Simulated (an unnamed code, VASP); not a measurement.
# Mg: VASP beside the unnamed code, part 2 of 2

Wanted: the spread between two codes on one cell, functional and k mesh. The cell is taken from a series of runs on this material, whose earlier steps may have relaxed, scaled, displaced or heated it; both programs get it as it stands.

VASP 6.6.1 and the unnamed code.

So far: Starting point; VASP: zone-centre phonons, PBEsol.

## Step 3: unnamed code: zone-centre phonons, PBEsol

Level of this step: the unnamed code beside VASP: Kohn-Sham DFT, plane waves, PBEsol (unnamed code).

The unnamed code runs on its default PAW (the set named soft_2) files.

The same cell, functional, mesh and smearing now go to the unnamed code, which takes its cutoff from its data sets.

Input file input.yaml:

```yaml
crystal:
  lattice:
    - [5.0669738722, 0.0, 0.0]
    - [-2.5334869361, 4.3881280936, 0.0]
    - [0.0, 0.0, 3.0722273197]
  atoms:
    - { symbol: Mg, position: [0.3333333333, 0.6666666667, 0.0] }
    - { symbol: Mg, position: [0.0, 0.0, 0.5] }
    - { symbol: Mg, position: [0.6666666667, 0.3333333333, 0.0] }
kpoints:
  mp_grid: { grid: [9, 9, 12] }
hamiltonian:
  xc: pbesol
scf:
  occupations: { method: methfessel_paxton, width: 0.15 }
output:
  eigenvalues: true
phonons:
  method: dfpt
```

On the command line:

```sh
> dft run input.yaml --threads 4 --pin off --max-ram 7168MiB --backend cpu --events-out ev --progress --plain --runs-dir out
```

Numbers of over 12 decimals in the logs are rounded to 6 here.

The program printed:

```text
zone centre: on kpoints.mp_grid the ground state, and the responses unless they are solved on pairs of k-points, stand on 175 of the mesh's 972 k-points, reduced under 4 symmetry operations, with k and −k counted as one. Each operation leaves every solved displacement unchanged or reverses it
Engine: dft, aarch64-unknown-linux-gnu
Pseudopotentials: kind: paw
Pseudopotential: Mg, paw, valence charge 10, recommended cutoff 420 eV (normal), Mg.paw
Functional definition: PBEsol
  exchange = pbesol_x
  correlation = pbesol_c
Crystal: 3 atoms, lattice volume = 68.310 Å³
Basis set: ecut = 420 eV, 1325 PW (Γ), exchange–correlation on 72×72×48 points (8 copies of the dense FFT grid, shifted against one another)
Bands: 19, of which v1, the nominal top of the filled ones, is band 15 counted from 1 (14 counted from 0)
Symmetry: 24 space group operations
k-points: 175 of 972 (irreducible under 4 space group operations, time reversal used)
Non-local potential: Mg, projectors of the file, l = 0: 3, l = 1: 2, l = 2: 1
PAW form: soft (Blöchl's): semilocal exchange-correlation on the pseudo side does not see the compensation charge
PAW frozen core: Mg, regenerated for the run's functional, and the local potential with it (the file was generated under x = pbe(κ = 0.804, μ = 0.219515), c = pbe(β = 0.066725))
PAW one-centre angular grid: Mg, 110 points (default); XC on 64 Gauss nodes
Initial density: superposition of atomic densities (neutral atoms: chi_scale 0, normalization atom), corrected by the library's trained network
Initial wavefunctions: pseudopotential atomic-orbital guess
Functional: x = pbesol(κ = 0.804, μ = 0.123457), c = pbesol(β = 0.046)
SCF iter   1: F=—  HF=-5735.984544 eV  |F-HF|=—  |Δ(HF+E_count)|=         —  Δρ=2.09e-3  dr2=1.97e-3  ethr=1.77e-3  ⟨swp⟩=5.0  Hψ=14139  notcnv=0
preconditioner: auto → none  [metal: Δε(μ)=0.055 eV  Ē_g=5.648 eV  σ=0.150 eV  W_gap=0.30  n_scr=8 (ndim 8)  ℏωp=11.0 eV  f_vac=0.000  D(μ)=1.08/eV (n_scr^D=6)  sad-step TF]
SCF iter   2: F=—  HF=-5735.982256 eV  |F-HF|=—  |Δ(HF+E_count)|=   2.29e-3  S|Δr|=    0.00e0  Δρ=1.03e-3  dr2=6.80e-4  ethr=6.56e-6  ⟨swp⟩=2.6  Hψ=7414  notcnv=0
SCF iter   3: F=—  HF=-5735.982012 eV  |F-HF|=—  |Δ(HF+E_count)|=   2.44e-4  S|Δr|=    0.00e0  Δρ=1.56e-4  dr2=1.41e-5  ethr=2.27e-6  ⟨swp⟩=2.0  Hψ=5455  notcnv=0
SCF iter   4: F=—  HF=-5735.982010 eV  |F-HF|=—  |Δ(HF+E_count)|=   2.47e-6  S|Δr|=    0.00e0  Δρ=4.24e-5  dr2=1.71e-6  ethr=4.71e-8  ⟨swp⟩=2.0  Hψ=5868  notcnv=0
SCF iter   5: F=—  HF=-5735.982009 eV  |F-HF|=—  |Δ(HF+E_count)|=   5.96e-7  S|Δr|=    0.00e0  Δρ=8.41e-6  dr2=3.99e-8  ethr=5.69e-9  ⟨swp⟩=2.6  Hψ=5374  notcnv=0
SCF iter   6: F=—  HF=-5735.982009 eV  |F-HF|=—  |Δ(HF+E_count)|=   1.31e-8  S|Δr|=    0.00e0  Δρ=1.43e-6  dr2=9.89e-10  ethr=1.33e-10  ⟨swp⟩=2.0  Hψ=5941  notcnv=0
SCF iter   7: F=—  HF=-5735.982009 eV  |F-HF|=—  |Δ(HF+E_count)|=  3.73e-10  S|Δr|=    0.00e0  Δρ=1.97e-7  dr2=1.63e-11  ethr=3.30e-12  ⟨swp⟩=2.0  Hψ=5955  notcnv=0
SCF iter   8: F=-5735.982009 eV  HF=-5735.982009 eV  |F-HF|=3.64e-12  |Δ(HF+E_count)|=  8.19e-12  S|Δr|=    0.00e0  Δρ=9.28e-8  dr2=2.64e-12  ethr=1.00e-12  ⟨swp⟩=5.2  Hψ=12721  notcnv=0
SCF 1 converged in 8 iterations: F = -5735.982009 eV  dr2 = 2.64e-12
  greatest PAW one-centre occupation: 1.000 electrons in one spin orbital (limit 2), on the Mg atom at site 2 (counted from 0), in its partial waves of l = 0
DFPT response loops at Γ: preconditioner auto → Kerker (q_TF=auto, 2.379 Å⁻¹) (partly filled bands, converged f_vac=0.000); β = 1.00, the filter's whole step (`scf.mixing.beta` (0.50) is not read by the response loops under this deck's `scf.mixing.preconditioner`; to damp them name `kerker` or `kerker_dos`, under which they read `scf.mixing.beta`, and type it under 1.00, their step now; both keys bind the ground state too); Broyden in place of MSR1
SCF converged after 8 iterations
Stability not checked: this state was not tested for a lower state beside it, because cold or Methfessel-Paxton smearing, or corrected tetrahedra, fill the levels in a way that the test cannot read (fill_not_monotonic; see scf.lower_state_search)
Free energy (F): -5735.982009 eV
Harris-Foulkes:  -5735.982009 eV  (|F-HF|=3.64e-12)
Internal energy: -5735.983444 eV  (E = F + TS)
E sigma→0 (E₀):  -5735.982368 eV
Entropy (-TS):   0.001435 eV (0.478 meV/atom)
Fermi energy:    5.755160 eV
--- Per-component energies (eV) ---
  E_band       = -1067.305740
  E_kinetic    = 224.741828
  E_local      = -4857.583928  (includes V_loc(G=0)·N_el)
  E_nonlocal   = 289.246014
  E_hartree    = 1733.285927
  E_xc         = -84.409896
  E_vxc        = -109.437415  (∫ρ·V_xc dr)
  E_paw        = -843.913836  (= ΣΔE_a)
  E_vpaw       = -80.844162  (= ΣTr[D̂ρ^β])
  E_aug_tail   = -0.000006  (compensation charges beyond the density's cutoff)
  E_ewald      = -2197.526134
  E_core_change = 0.176587  (= ΣΔE_core)
  E_smearing   = 0.001435  (= −TS)
  E_closure    = -0.000000  (closes the sum)
  Σ components = -5735.982009   (vs F -5735.982009, Δ=0.00e0)
--- Band table (eV; the first three rows and the last of 175) ---
  k-point 0: bands = [... 11 lower, -36.9163, -1.2915, 5.9104, 5.9104, 5.9658, 5.9658, 7.0511, 7.1114]
  k-point 1: bands = [... 11 lower, -36.9163, -1.1803, 6.0116, 6.0116, 6.0672, 6.0672, 7.1367, 7.2161]
  k-point 2: bands = [... 11 lower, -36.9162, -0.8475, 6.3149, 6.3149, 6.3712, 6.3712, 7.3275, 7.5248]
  k-point 174: bands = [... 11 lower, -36.9138, 3.6005, 3.8406, 5.9198, 6.0852, 6.2717, 6.6205, 10.5735]
--- Phonons (Γ-DFPT): 4 representative perturbations + reference, on 175 of 972 k-points (Σ response iterations 12) ---
  k mesh reduced under 4 symmetry operations, with k and −k counted as one. Each operation leaves every solved displacement unchanged or reverses it
  ASR residual: 1.039e-4 → 0.000e0 eV/Å²; symmetrization residual: 6.357e-7 eV/Å²
  ASR residual per site (eV/Å²): 9.39e-5 1.04e-4 9.39e-5
  Γ frequencies (cm⁻¹): -90.79 0.00 0.00 0.00 150.89 180.35 180.35 251.09 251.09
  non-analytic LO–TO correction: not included (Born effective charges unavailable; polar crystals: no LO–TO splitting at Γ)
```

It took 18 s on 4 threads of Arm Neoverse V2, shared host.

## Step 4: Differences

Known differences besides the potentials themselves: the data sets hold 30 valence electrons in the unnamed code (on its default PAW (the set named soft_2) files) and 6 in VASP; the cutoff is 420 eV in the unnamed code and 600 eV in VASP; the unnamed code makes its cores anew for this functional, VASP keeps those of its PBE data sets. Total energies have different zeros and are not compared.

Compared:

| quantity | unnamed code | VASP | difference |
| --- | --- | --- | --- |
| optical mode 1 (imaginary, printed as negative) (cm⁻¹) | -90.8 | -91.2 | +0.5 |
| optical mode 2 (cm⁻¹) | 150.9 | 151.3 | -0.24 % |
| optical mode 3 to 4 (cm⁻¹) | 180.3 | 180.8 | -0.26 % |
| optical mode 5 to 6 (cm⁻¹) | 251.1 | 251.9 | -0.33 % |

Modes are paired by rising frequency, not by their patterns, so a pair may set unlike modes beside each other; they are those without the splitting of longitudinal modes.

## Step 5: What came out

```yaml
r_m_s_difference_of_the_optical_zone_centre_modes_each_program_s_sorted_by_frequency_zone_centre_phonons_pbesol: 0.59 cm⁻¹
```

What this shows: The r.m.s. difference of the optical zone-centre modes, each program's sorted by frequency is 0.59 cm⁻¹ (zone-centre phonons, PBEsol). The data sets hold unlike numbers of valence electrons (30 in the unnamed code and 6 in VASP), so part of the differences may come from the potentials. Such differences can come from data sets, numerical settings and the points named under the comparisons, not from the functional's error against experiment.

[Lines on the potential files, build, host, timing and source positions are cut from VASP's logs without a mark.]

[Logs are printed without paths, hosts, clocks, repeated set-up lines and the standing remarks that a program may print on its own settings, such as how far it seeks lower states.]

[Hosts, paths, dates, database ids (printed as entryN), source tags and the programs' standing remarks are cut or masked in the printed files.]

[VASP runs that did not converge can be left out without a line of their own.]
